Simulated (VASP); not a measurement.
# HfV2 (Fd-3m) in VASP: single point with r2SCAN

Aim: the single point of HfV2 with r2SCAN.

Program: VASP 6.6.1. These are calculated values, not measurements. Logs are shortened: lines on timing, memory, paths and dates and some standing lists are left out, and cuts for length are marked.

## 1. The cell of the first run

Symmetry: Fd-3m, No. 227, cubic system. The conventional cell has a = 7.412 Å, b = 7.412 Å, c = 7.412 Å, α = 90.00°, β = 90.00°, γ = 90.00°. Within 4.0 Å of Hf (site symmetry -43m) lie 12 V at 3.07 Å and 4 Hf at 3.21 Å. V (site symmetry -3m) has 6 V at 2.62 Å and 6 Hf at 3.07 Å within 3.5 Å.

## 2. Single point, r2SCAN, collinear spin, ferromagnetic start

Contents of POSCAR:

```
HfV2
1.0
    0.0000000000      3.7060000000      3.7060000000
    3.7060000000      0.0000000000      3.7060000000
    3.7060000000      3.7060000000      0.0000000000
Hf V
2 4
Direct
    0.5000000000      0.5000000000      0.5000000000
    0.7500000000      0.7500000000      0.7500000000
    0.1250000000      0.1250000000      0.1250000000
    0.6250000000      0.1250000000      0.1250000000
    0.1250000000      0.1250000000      0.6250000000
    0.1250000000      0.6250000000      0.1250000000
```

Contents of INCAR.step1:

```
ALGO = Normal
EDIFF = 1E-4
ENCUT = 520
GGA = PE
ISMEAR = 0
ISPIN = 2
LASPH = True
LCHARG = False
LMAXMIX = 4
LREAL = False
LWAVE = True
MAGMOM = 0 0 0.2 0.2 0.2 0.2
NBANDS = 49
NELM = 150
PREC = Accurate
SIGMA = 0.1
```

Contents of INCAR.step2:

```
ALGO = Normal
EDIFF = 1E-6
ENCUT = 520
ISIF = 2
ISMEAR = 0
ISPIN = 2
ISTART = 1
LASPH = True
LCHARG = False
LMAXMIX = 4
LMIXTAU = True
LORBIT = 11
LREAL = False
LWAVE = False
MAGMOM = 0 0 0.2 0.2 0.2 0.2
METAGGA = R2SCAN
NBANDS = 49
NELM = 150
PREC = Accurate
SIGMA = 0.1
```

Contents of KPOINTS:

```
k-points
0
Gamma
  5 5 5
```

Potentials or basis: VASP PAW PBE potentials, release 64 (Hf_pv, V_sv).

On the command line:

```bash
$ cat potpaw_PBE.64/Hf_pv/POTCAR potpaw_PBE.64/V_sv/POTCAR > POTCAR
$ cp INCAR.step1 INCAR
$ mpirun -np 1 vasp_std > vasp.out
$ cp INCAR.step2 INCAR
$ mpirun -np 1 vasp_std > vasp.out
```

OUTCAR:

```text
EDIFF = 1E-6
   ENCUT = 520
   ISIF = 2
   ISMEAR = 0
   ISPIN = 2
   ISTART = 1
   LASPH = True
   LORBIT = 11
   LREAL = False
   METAGGA = R2SCAN
   NELM = 150
   PREC = Accurate

 ion  position               nearest neighbor table
   1  0.500  0.500  0.500-   3 3.07   5 3.07   6 3.07   3 3.07   4 3.07   5 3.07   3 3.07   4 3.07
                             6 3.07   4 3.07   5 3.07   6 3.07   2 3.21   2 3.21   2 3.21   2 3.21
   2  0.750  0.750  0.750-   4 3.07   5 3.07   6 3.07   3 3.07   4 3.07   6 3.07   3 3.07   4 3.07
                             5 3.07   3 3.07   5 3.07   6 3.07   1 3.21   1 3.21   1 3.21   1 3.21
   3  0.125  0.125  0.125-   4 2.62   5 2.62   6 2.62   5 2.62   6 2.62   4 2.62   1 3.07   2 3.07
                             1 3.07   2 3.07   1 3.07   2 3.07
   4  0.625  0.125  0.125-   3 2.62   5 2.62   6 2.62   3 2.62   5 2.62   6 2.62   2 3.07   1 3.07
                             1 3.07   2 3.07   2 3.07   1 3.07
   5  0.125  0.125  0.625-   3 2.62   3 2.62   4 2.62   6 2.62   6 2.62   4 2.62   1 3.07   2 3.07
                             1 3.07   2 3.07   1 3.07   2 3.07
   6  0.125  0.625  0.125-   3 2.62   5 2.62   3 2.62   4 2.62   5 2.62   4 2.62   2 3.07   1 3.07
                             2 3.07   2 3.07   1 3.07   1 3.07

  LATTYP: Found a face centered cubic cell.
 ALAT       =     7.4120000000

  Lattice vectors:

 A1 = (   0.0000000000,   3.7060000000,   3.7060000000)
 A2 = (   3.7060000000,   0.0000000000,   3.7060000000)
 A3 = (   3.7060000000,   3.7060000000,   0.0000000000)

Analysis of symmetry for initial positions (statically):
=====================================================================
 Subroutine PRICEL returns:
 Original cell was already a primitive cell.

 Routine SETGRP: Setting up the symmetry group for a
 face centered cubic supercell.

 Subroutine GETGRP returns: Found 48 space group operations
 (whereof 24 operations were pure point group operations)
 out of a pool of 48 trial point group operations.

The static configuration has the point symmetry T_d .
 The point group associated with its full space group is O_h .

Analysis of symmetry for dynamics (positions and initial velocities):
=====================================================================
 Subroutine PRICEL returns:
 Original cell was already a primitive cell.

 Routine SETGRP: Setting up the symmetry group for a
 face centered cubic supercell.

 Subroutine GETGRP returns: Found 48 space group operations
 (whereof 24 operations were pure point group operations)
 out of a pool of 48 trial point group operations.

The dynamic configuration has the point symmetry T_d .
 The point group associated with its full space group is O_h .

[... 146 lines left out ...]
 number of electron      71.9999981 magnetization      -0.0085191

 Free energy of the ion-electron system (eV)
  ---------------------------------------------------
  ext. energy  EPLUGINS =         0.00000000
  ---------------------------------------------------
  free energy    TOTEN  =      -146.42044598 eV

  energy without entropy =     -146.35229218  energy(sigma->0) =     -146.38636908

 E-fermi :   6.7178     XC(G=0): -13.0361

 val. band max:        6.7108169556   @ k =  -0.4000   0.2000   0.0000
 cond. band min:       6.7280464699   @ k =  -0.4000   0.2000   0.0000
 fundamental gap:      0.0172295143
 Fermi energy:         6.7177676703

 spin component 1

 k-point     1 :       0.0000    0.0000    0.0000
  band No.  band energies     occupation
      1     -59.3449      1.00000
      2     -59.1861      1.00000
      3     -59.1861      1.00000
      4     -59.1861      1.00000
      5     -32.5762      1.00000
      6     -32.2040      1.00000
[... 499 lines left out ...]
     47       9.8459      0.00000
     48      10.1263      0.00000
 Fermi energy:         6.7177676703

 spin component 2

 k-point     1 :       0.0000    0.0000    0.0000
  band No.  band energies     occupation
      1     -59.3459      1.00000
      2     -59.1871      1.00000
      3     -59.1871      1.00000
      4     -59.1871      1.00000
      5     -32.5771      1.00000
      6     -32.2051      1.00000
[... 499 lines left out ...]
     47       9.8448      0.00000
     48      10.1252      0.00000
 [bands above 48 left out]

------------------------ aborting loop because EDIFF is reached ----------------------------------------

  FORCE on cell =-STRESS in cart. coord.  units (eV):
  Direction    XX          YY          ZZ          XY          YZ          ZX
  --------------------------------------------------------------------------------------
  -------------------------------------------------------------------------------------
  Total       -4.4425472     -4.4425472     -4.4425472      0.0000000      0.0000000      0.0000000
  in kB      -69.9191909    -69.9191909    -69.9191909      0.0000000      0.0000000      0.0000000
  external PRESSURE =     -69.9191909 kB  Pullay stress =       0.0000000 kB

 VOLUME and BASIS-vectors are now :
 -----------------------------------------------------------------------------
  energy-cutoff  :      520.00
  volume of cell :      101.80
      direct lattice vectors                 reciprocal lattice vectors
     0.000000000  3.706000000  3.706000000    -0.134916352  0.134916352  0.134916352
     3.706000000  0.000000000  3.706000000     0.134916352 -0.134916352  0.134916352
     3.706000000  3.706000000  0.000000000     0.134916352  0.134916352 -0.134916352

 POSITION                                       TOTAL-FORCE (eV/Angst)
 -----------------------------------------------------------------------------------
      3.70600      3.70600      3.70600         0.000000     -0.000000      0.000000
      5.55900      5.55900      5.55900        -0.000000     -0.000000     -0.000000
      0.92650      0.92650      0.92650        -0.000000      0.000000     -0.000000
      0.92650      2.77950      2.77950        -0.000000      0.000000     -0.000000
      2.77950      2.77950      0.92650        -0.000000      0.000000      0.000000
      2.77950      0.92650      2.77950        -0.000000      0.000000     -0.000000
 -----------------------------------------------------------------------------------
    total drift:                                0.000000      0.000000      0.000000

  FREE ENERGIE OF THE ION-ELECTRON SYSTEM (eV)
  ---------------------------------------------------
  free  energy   TOTEN  =      -146.4204459775 eV

  energy  without entropy=     -146.3522921758  energy(sigma->0) =     -146.38636908

 total charge

# of ion       s       p       d       tot
------------------------------------------
    1        0.377   6.456   1.483   8.316
    2        0.377   6.456   1.483   8.316
    3        2.338   6.191   3.034  11.563
    4        2.338   6.191   3.034  11.563
    5        2.338   6.191   3.034  11.563
    6        2.338   6.191   3.034  11.563
--------------------------------------------------
tot         10.107  37.676  15.101  62.884

 magnetization (x)

# of ion       s       p       d       tot
------------------------------------------
    1       -0.000  -0.000  -0.001  -0.001
    2       -0.000  -0.000  -0.001  -0.001
    3       -0.000  -0.000  -0.001  -0.001
    4       -0.000  -0.000  -0.001  -0.001
    5       -0.000  -0.000  -0.001  -0.001
    6       -0.000  -0.000  -0.001  -0.001
--------------------------------------------------
tot         -0.000  -0.001  -0.005  -0.006
```

OSZICAR.step1:

```text
N       E                     dE             d eps       ncg     rms          rms(c)
DAV:   1     0.924690493426E+03    0.92469E+03   -0.41377E+04  1976   0.158E+03
DAV:   2    -0.131496358617E+02   -0.93784E+03   -0.91464E+03  1968   0.528E+02
DAV:   3    -0.603965556654E+02   -0.47247E+02   -0.44958E+02  2575   0.121E+02
DAV:   4    -0.619826820865E+02   -0.15861E+01   -0.15640E+01  2344   0.192E+01
DAV:   5    -0.620207058912E+02   -0.38024E-01   -0.37981E-01  2376   0.295E+00    0.966E+01
DAV:   6    -0.634430643502E+02   -0.14224E+01   -0.11533E+02  2459   0.452E+01    0.180E+01
DAV:   7    -0.597566911238E+02    0.36864E+01   -0.68777E+01  2604   0.370E+01    0.531E+01
DAV:   8    -0.556521085620E+02    0.41046E+01   -0.24941E+01  2455   0.192E+01    0.747E+00
DAV:   9    -0.556316711029E+02    0.20437E-01   -0.90780E-01  2444   0.349E+00    0.290E+00
DAV:  10    -0.556275086023E+02    0.41625E-02   -0.35650E-02  2301   0.825E-01    0.147E+00
DAV:  11    -0.556238037314E+02    0.37049E-02   -0.28462E-02  2500   0.455E-01    0.162E+00
DAV:  12    -0.556235995381E+02    0.20419E-03   -0.24514E-03  1784   0.235E-01    0.336E-01
DAV:  13    -0.556234332365E+02    0.16630E-03   -0.21362E-04  1524   0.641E-02    0.178E-01
DAV:  14    -0.556233633047E+02    0.69932E-04   -0.51902E-04  1878   0.611E-02
   1 F= -.55623363E+02 E0= -.55592399E+02  d E =-.619290E-01  mag=     0.0306
```

Wall time 9.5 min (1 thread of Oxide Virtual Turin-like, shared host); peak memory 0.31 GiB.

What came out:

* Free energy: -146.4204 eV
* Pressure: -7.0 GPa
* Band gap on the k mesh: zero (filled and empty bands overlap)
* Net moment: -0.01 μB per cell
* Valence electrons inside the program's atomic spheres: Hf 8.32; V 11.56

Caveat: the PAW data sets were made with another functional, which shifts forces and pressure a little; spin-orbit coupling is left out, which moves the levels of the heavy elements.
